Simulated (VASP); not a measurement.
# TiNi: cell size and functional, part 2 of 3

How much does the relaxed cell of TiNi depend on the functional? The starting structure is a computed structure from the Materials Project.

VASP 6.6.1.

Results so far: PBEsol 13.08 Å³ an atom; LDA 12.66 Å³ an atom.

## 4. Relaxation with PBE

Level of this step: PBE, spin-polarised from a ferromagnetic start; plane waves and PAW (Ni, Ti_sv) (VASP).

PBE, the usual starting point, adds the gradient of the density.

INCAR

```
SYSTEM = TiNi
PREC = Accurate
ENCUT = 450
EDIFF = 1E-06
NELM = 100
ISMEAR = 1
SIGMA = 0.1
LREAL = .FALSE.
ALGO = Normal
GGA = PE
NBANDS = 18
ISPIN = 2
MAGMOM = 1 1
LMAXMIX = 4
LORBIT = 11
LWAVE = .FALSE.
LCHARG = .FALSE.
KPAR = 2
IBRION = 2
NSW = 50
ISIF = 3
EDIFFG = -0.01
```

POSCAR

```
TiNi
1.0
    2.9880661300      0.0000000000      0.0000000000
    0.0000000000      2.9880661300      0.0000000000
    0.0000000000      0.0000000000      2.9880661300
Ni Ti
1 1
Direct
    0.0000000000      0.0000000000      0.0000000000
    0.5000000000      0.5000000000      0.5000000000
```

KPOINTS

```
Automatic mesh
0
Gamma
10 10 10
0 0 0
```

Potentials, in the order of the species: Ni and Ti_sv (PBE family, release 64).

Started as:

```sh
> mpirun -np 2 vasp_std
```

Output:

```text
[banner, memory and clock lines left out]
running    2 mpi-ranks, on    1 nodes
[...]
LDA part: xc-table for (Slater+PW92), standard interpolation
 POSCAR, INCAR and KPOINTS ok, starting setup
[...]
entering main loop
       N       E                     dE             d eps       ncg     rms          rms(c)
DAV:   1     0.159535736245E+03    0.15954E+03   -0.10136E+04  4192   0.145E+03
DAV:   2    -0.225625301063E+01   -0.16179E+03   -0.15739E+03  4078   0.339E+02
DAV:   3    -0.155763777421E+02   -0.13320E+02   -0.13133E+02  6290   0.930E+01
DAV:   4    -0.160572524605E+02   -0.48087E+00   -0.47710E+00  4808   0.151E+01
[...]
DAV:  15    -0.140188838080E+02    0.11272E-05   -0.10649E-06  2962   0.109E-02    0.178E-02
DAV:  16    -0.140188815865E+02    0.22215E-05   -0.40977E-06  3604   0.219E-02    0.671E-03
DAV:  17    -0.140188812870E+02    0.29948E-06   -0.93971E-07  2312   0.898E-03
   1 F= -.14018881E+02 E0= -.14018748E+02  d E =-.140189E+02  mag=    -0.0001
[...]
DAV:  10    -0.140188977880E+02    0.14917E-06   -0.21703E-06  3452   0.191E-02
   2 F= -.14018898E+02 E0= -.14018797E+02  d E =-.165010E-04  mag=     0.0000
 trial-energy change:   -0.000017  1 .order    0.000011   -0.021460    0.021481
 step:   0.4998(harm=  0.4998)  dis= 0.00000  next Energy=   -14.024244 (dE=-0.536E-02)
[...]
N       E                     dE             d eps       ncg     rms          rms(c)
DAV:   1    -0.141769709860E+02   -0.15807E+00   -0.22855E+00  4536   0.209E+01    0.371E+00
DAV:   2    -0.144865736002E+02   -0.30960E+00   -0.32778E+00  4288   0.249E+01    0.666E+00
DAV:   3    -0.140265908881E+02    0.45998E+00   -0.16314E+00  4960   0.183E+01    0.868E-01
DAV:   4    -0.140222562024E+02    0.43347E-02   -0.30322E-02  5300   0.159E+00    0.289E-01
[...]
DAV:   8    -0.140241574272E+02   -0.19452E-05   -0.39218E-05  4448   0.428E-02    0.112E-02
DAV:   9    -0.140241584918E+02   -0.10645E-05   -0.90955E-06  4048   0.297E-02    0.114E-02
DAV:  10    -0.140241584007E+02    0.91109E-07   -0.15181E-06  3408   0.153E-02
   3 F= -.14024158E+02 E0= -.14024035E+02  d E =-.527711E-02  mag=    -0.0000
[...]
reached required accuracy - stopping structural energy minimisation
```

Wall time 76 s (2 MPI ranks of AMD EPYC 7R43, shared host); peak memory 0.27 GiB.

OUTCAR, selected parts (step 4):

```text
  Total       -0.0012578     -0.0012578     -0.0012578      0.0000000      0.0000000     -0.0000000
  in kB       -0.0740667     -0.0740667     -0.0740667      0.0000000      0.0000000     -0.0000000
  external PRESSURE =      -0.0740667 kB  Pullay stress =       0.0000000 kB

 POSITION                                       TOTAL-FORCE (eV/Angst)
 -----------------------------------------------------------------------------------
      0.00000      0.00000      0.00000        -0.000000     -0.000000      0.000000
      1.50384      1.50384      1.50384         0.000000      0.000000      0.000000
 -----------------------------------------------------------------------------------
    total drift:                                0.000000      0.000000     -0.000000

  FREE ENERGIE OF THE ION-ELECTRON SYSTEM (eV)
  ---------------------------------------------------
  free  energy   TOTEN  =       -14.0241584007 eV

  energy  without entropy=      -14.0237881636  energy(sigma->0) =      -14.02403499

 magnetization (x)
# of ion       s       p       d       tot
------------------------------------------
    1        0.000  -0.000  -0.000  -0.000
    2       -0.000   0.000   0.000   0.000
--------------------------------------------------
tot         -0.000  -0.000  -0.000  -0.000

[... 2 parts as in an earlier step ...]

[... 2 further parts left out ...]
[key lines of the parts left out:]
E-fermi :   9.4139
```

With PBE the relaxed cell holds 13.604 Å³ an atom, +1.98 % against the starting cell, with a = 3.008 Å. That is +4.03 % from PBEsol.

## 5. Relaxation with PBEsol + D3(BJ)

D3 with Becke-Johnson damping keeps a finite attraction at short range. This run starts from the cell of an earlier relaxation, which isn't shown; the restart sets up the plane waves anew.

Changes to INCAR since step 4:

```diff
@@ -9,3 +9,4 @@
 ALGO = Normal
-GGA = PE
+GGA = PS
+IVDW = 12
 NBANDS = 18
```

POSCAR

```
TiNi
1.0
    2.9302789605      0.0000000000      0.0000000000
    0.0000000000      2.9302789605      0.0000000000
    0.0000000000      0.0000000000      2.9302789605
Ni Ti
1 1
Direct
    0.0000000000      0.0000000000      0.0000000000
    0.5000000000      0.5000000000      0.5000000000
```

KPOINTS is that of step 4.

Started as:

```sh
> mpirun -np 2 vasp_std
```

Output:

```text
[banner, memory and clock lines left out]
running    2 mpi-ranks, on    1 nodes
[...]
[... a notice as in an earlier step ...]

 LDA part: xc-table for (Slater+PW92), standard interpolation
 POSCAR, INCAR and KPOINTS ok, starting setup
[...]
entering main loop
       N       E                     dE             d eps       ncg     rms          rms(c)
DAV:   1     0.157558175523E+03    0.15756E+03   -0.10114E+04  4152   0.146E+03
DAV:   2    -0.383104967131E+01   -0.16139E+03   -0.15697E+03  4082   0.340E+02
DAV:   3    -0.168778691840E+02   -0.13047E+02   -0.12844E+02  6306   0.928E+01
DAV:   4    -0.174099831736E+02   -0.53211E+00   -0.52636E+00  4810   0.154E+01
[...]
DAV:  13    -0.151862683206E+02    0.16724E-04   -0.29663E-04  5244   0.175E-01    0.200E-02
DAV:  14    -0.151862644316E+02    0.38890E-05   -0.23432E-05  4402   0.567E-02    0.156E-02
DAV:  15    -0.151862636580E+02    0.77364E-06   -0.68758E-07  2600   0.102E-02
   1 F= -.16327206E+02 E0= -.16327150E+02  d E =-.163272E+02  mag=    -0.0002
[...]
DAV:   8    -0.151808864032E+02   -0.59177E-07   -0.36037E-07  2604   0.484E-03
   2 F= -.16326954E+02 E0= -.16326909E+02  d E =0.251239E-03  mag=     0.0000
 trial-energy change:    0.000251  1 .order    0.000133   -0.000275    0.000542
 step:   0.1988(harm=  0.3367)  dis= 0.00000  next Energy=   -16.327232 (dE=-0.264E-04)
[...]
N       E                     dE             d eps       ncg     rms          rms(c)
DAV:   1    -0.151902320530E+02   -0.93457E-02   -0.74971E-02  4592   0.391E+00    0.669E-01
DAV:   2    -0.151975630923E+02   -0.73310E-02   -0.87544E-02  4288   0.421E+00    0.117E+00
DAV:   3    -0.151855670944E+02    0.11996E-01   -0.57973E-02  5076   0.332E+00    0.213E-01
DAV:   4    -0.151852050297E+02    0.36206E-03   -0.12027E-03  5984   0.394E-01    0.747E-02
DAV:   5    -0.151852127393E+02   -0.77096E-05   -0.16624E-04  5604   0.765E-02    0.433E-02
DAV:   6    -0.151852430400E+02   -0.30301E-04   -0.67185E-05  6304   0.464E-02    0.190E-02
DAV:   7    -0.151852449112E+02   -0.18712E-05   -0.11683E-05  5038   0.320E-02    0.233E-03
DAV:   8    -0.151852449466E+02   -0.35383E-07   -0.68281E-07  3144   0.654E-03
   3 F= -.16327203E+02 E0= -.16327148E+02  d E =0.269264E-05  mag=    -0.0000
[...]
reached required accuracy - stopping structural energy minimisation
```

Elapsed: 40 s, on 2 MPI ranks; peak memory 0.27 GiB.

OUTCAR, selected parts (step 5):

```text
 Edisp (eV)   -1.14607

 Edisp (eV)   -1.14196

  Total       0.01828     0.01828     0.01828    -0.00000    -0.00000     0.00000
  in kB       1.16498     1.16498     1.16498    -0.00000    -0.00000     0.00000
  external pressure =        1.16 kB  Pullay stress =        0.00 kB

 POSITION                                       TOTAL-FORCE (eV/Angst)
 -----------------------------------------------------------------------------------
      0.00000      0.00000      0.00000        -0.000000     -0.000000      0.000000
      1.46471      1.46471      1.46471         0.000000      0.000000      0.000000
 -----------------------------------------------------------------------------------
    total drift:                               -0.000000      0.000000      0.000000

  FREE ENERGIE OF THE ION-ELECTRON SYSTEM (eV)
  ---------------------------------------------------
  free  energy   TOTEN  =       -16.3272029011 eV

  energy  without entropy=      -16.3270390722  energy(sigma->0) =      -16.32714829

 magnetization (x)
# of ion       s       p       d       tot
------------------------------------------
    1       -0.000  -0.000  -0.000  -0.000
    2       -0.000   0.000  -0.000  -0.000
--------------------------------------------------
tot         -0.000  -0.000  -0.000  -0.000

[... 2 parts as in an earlier step ...]

[... 2 further parts left out ...]
[key lines of the parts left out:]
E-fermi :  10.2874
```

With PBEsol + D3(BJ) the relaxed cell holds 12.569 Å³ an atom, -5.77 % against the starting cell, with a = 2.929 Å. That is -3.88 % from PBEsol.

## 6. Relaxation with r2SCAN

r2SCAN adds the kinetic-energy density, costs more than a GGA and is run with LASPH.

Changes to INCAR since step 5:

```diff
@@ -9,4 +9,4 @@
 ALGO = Normal
-GGA = PS
-IVDW = 12
+METAGGA = R2SCAN
+LASPH = .TRUE.
 NBANDS = 18
```

POSCAR

```
TiNi
1.0
    2.9880661300      0.0000000000      0.0000000000
    0.0000000000      2.9880661300      0.0000000000
    0.0000000000      0.0000000000      2.9880661300
Ni Ti
1 1
Direct
    0.0000000000      0.0000000000      0.0000000000
    0.5000000000      0.5000000000      0.5000000000
```

KPOINTS is that of step 5.

Started as:

```sh
> mpirun -np 2 vasp_std
```

Output:

```text
[banner, memory and clock lines left out]
running    2 mpi-ranks, on    1 nodes
[...]
[... a notice as in an earlier step ...]

 LDA part: xc-table for (None), standard interpolation
 POSCAR, INCAR and KPOINTS ok, starting setup
[...]
entering main loop
       N       E                     dE             d eps       ncg     rms          rms(c)
DAV:   1     0.151320879545E+03    0.15132E+03   -0.10358E+04  4176   0.148E+03
DAV:   2    -0.169927139684E+02   -0.16831E+03   -0.16381E+03  4098   0.350E+02
DAV:   3    -0.318034209756E+02   -0.14811E+02   -0.14570E+02  6450   0.987E+01
DAV:   4    -0.323814669559E+02   -0.57805E+00   -0.57234E+00  4842   0.166E+01
[...]
DAV:  17    -0.255784497411E+02   -0.12918E-05   -0.15281E-06  2732   0.139E-02    0.682E-03
DAV:  18    -0.255784512789E+02   -0.15377E-05   -0.36106E-06  4258   0.152E-02    0.418E-03
DAV:  19    -0.255784517991E+02   -0.52022E-06   -0.78698E-07  2262   0.835E-03
   1 F= -.25578452E+02 E0= -.25578322E+02  d E =-.255785E+02  mag=    -0.0058
[... from here on, the cycles between the ionic steps are left out ...]
   2 F= -.25578438E+02 E0= -.25578312E+02  d E =0.134190E-04  mag=    -0.0019
   3 F= -.25578457E+02 E0= -.25578327E+02  d E =-.508583E-05  mag=    -0.0008
   4 F= -.25578456E+02 E0= -.25578326E+02  d E =-.454926E-05  mag=    -0.0005
[...]
reached required accuracy - stopping structural energy minimisation
```

Run time: 5.5 min. Hardware: 2 MPI ranks; peak memory 0.28 GiB; 11 min of CPU time.

OUTCAR, selected parts (step 6):

```text
  Total        0.0034204      0.0034204      0.0034204      0.0000000     -0.0000000     -0.0000000
  in kB        0.2053531      0.2053531      0.2053531      0.0000000     -0.0000000     -0.0000000
  external PRESSURE =       0.2053531 kB  Pullay stress =       0.0000000 kB

 POSITION                                       TOTAL-FORCE (eV/Angst)
 -----------------------------------------------------------------------------------
      0.00000      0.00000      0.00000         0.000000      0.000000      0.000000
      1.49416      1.49416      1.49416        -0.000000      0.000000      0.000000
 -----------------------------------------------------------------------------------
    total drift:                                0.000000      0.000000     -0.000000

  FREE ENERGIE OF THE ION-ELECTRON SYSTEM (eV)
  ---------------------------------------------------
  free  energy   TOTEN  =       -25.5784563483 eV

  energy  without entropy=      -25.5780657797  energy(sigma->0) =      -25.57832616

 magnetization (x)
# of ion       s       p       d       tot
------------------------------------------
    1        0.000  -0.000  -0.000  -0.000
    2       -0.000  -0.000  -0.000  -0.000
--------------------------------------------------
tot         -0.000  -0.000  -0.000  -0.000

[... 2 parts as in an earlier step ...]

[... 2 further parts left out ...]
[key lines of the parts left out:]
E-fermi :   9.6639
```

With r2SCAN the relaxed cell holds 13.343 Å³ an atom, +0.03 % against the starting cell, with a = 2.988 Å. That is +2.04 % from PBEsol.

## 7. Relaxation with r2SCAN + rVV10

rVV10 adds a nonlocal correlation energy for dispersion.

Changes to INCAR since step 6:

```diff
@@ -10,2 +10,6 @@
 METAGGA = R2SCAN
+LUSE_VDW = .TRUE.
+IVDW_NL = 2
+BPARAM = 11.95
+CPARAM = 0.0093
 LASPH = .TRUE.
```

POSCAR is that of step 6.

KPOINTS is that of step 6.

Started as:

```sh
> mpirun -np 2 vasp_std
```

Output:

```text
[banner, memory and clock lines left out]
running    2 mpi-ranks, on    1 nodes
[...]
|                                                                             |
|               ----> ADVICE to this user running VASP <----                  |
|                                                                             |
|     You have switched on vdW-DFT.                                           |
|     This routine was written and supplied by Jiri Klimes. We recommend      |
|     that you carefully read and cite the following publications:            |
|       J. Klimes, D.R. Bowler, A. Michelides                                 |
|          J. Phys.: Cond Matt. 22 022201 (2010)                              |
|       J. Klimes, D.R. Bowler, A. Michelides                                 |
|          Phys. Rev. B. 83, 195131 (2011)                                    |
|     and references therein.                                                 |
|                                                                             |

[...]
Total rVV10 correction in eV:      0.5142534    23.2174588
Total rVV10 correction in eV:      0.5142534    23.2174588
DAV:  17    -0.250639557674E+02   -0.16494E-05   -0.18262E-06  2792   0.142E-02    0.785E-03
Total rVV10 correction in eV:      0.5142466    23.2174588
Total rVV10 correction in eV:      0.5142466    23.2174588
DAV:  18    -0.250639579803E+02   -0.22130E-05   -0.59523E-06  4770   0.185E-02    0.508E-03
Total rVV10 correction in eV:      0.5142457    23.2174588
Total rVV10 correction in eV:      0.5142457    23.2174588
DAV:  19    -0.250639588642E+02   -0.88392E-06   -0.15382E-06  2894   0.106E-02
Total rVV10 correction in eV:      0.5142510    23.2174588
Total rVV10 correction in eV:      0.5142510    23.2174588
Total rVV10 correction in eV:      0.5142460    23.2174588
Total rVV10 correction in eV:      0.5142460    23.2174588
   1 F= -.25063959E+02 E0= -.25063839E+02  d E =-.250640E+02  mag=    -0.0066
[... from here on, the cycles between the ionic steps are left out ...]
   2 F= -.25063866E+02 E0= -.25063715E+02  d E =0.924325E-04  mag=    -0.0011
   3 F= -.25064697E+02 E0= -.25064561E+02  d E =-.737949E-03  mag=    -0.0002
   4 F= -.25064689E+02 E0= -.25064556E+02  d E =-.730635E-03  mag=    -0.0001
[...]
reached required accuracy - stopping structural energy minimisation
```

The job ended after 6.4 min (2 MPI ranks; peak memory 0.43 GiB; 13 min of CPU time).

Parts of OUTCAR (step 7):

```text
  Total        0.0067574      0.0067574      0.0067574     -0.0000000     -0.0000000      0.0000000
  in kB        0.4083964      0.4083964      0.4083964     -0.0000000     -0.0000000      0.0000000
  external PRESSURE =       0.4083964 kB  Pullay stress =       0.0000000 kB

 POSITION                                       TOTAL-FORCE (eV/Angst)
 -----------------------------------------------------------------------------------
      0.00000      0.00000      0.00000         0.000000      0.000000      0.000000
      1.49087      1.49087      1.49087        -0.000000     -0.000000      0.000000
 -----------------------------------------------------------------------------------
    total drift:                                0.000000      0.000000     -0.000000

  FREE ENERGIE OF THE ION-ELECTRON SYSTEM (eV)
  ---------------------------------------------------
  free  energy   TOTEN  =       -25.0646894994 eV

  energy  without entropy=      -25.0642881330  energy(sigma->0) =      -25.06455571

[... 3 parts as in an earlier step ...]

[... 2 further parts left out ...]
[key lines of the parts left out:]
E-fermi :   9.7364
```

With r2SCAN + rVV10 the relaxed cell holds 13.255 Å³ an atom, -0.63 % against the starting cell, with a = 2.982 Å. That is +1.36 % from PBEsol.

(Part 2 of 3 ends here.)

[Lines on the potential files, build, host, timing and source positions are cut from VASP's logs without a mark.]

[Logs are printed without paths, hosts, clocks, repeated set-up lines and the standing remarks that a program may print on its own settings, such as how far it seeks lower states.]

[Hosts, paths, dates, database ids (printed as entryN), source tags and the programs' standing remarks are cut or masked in the printed files.]
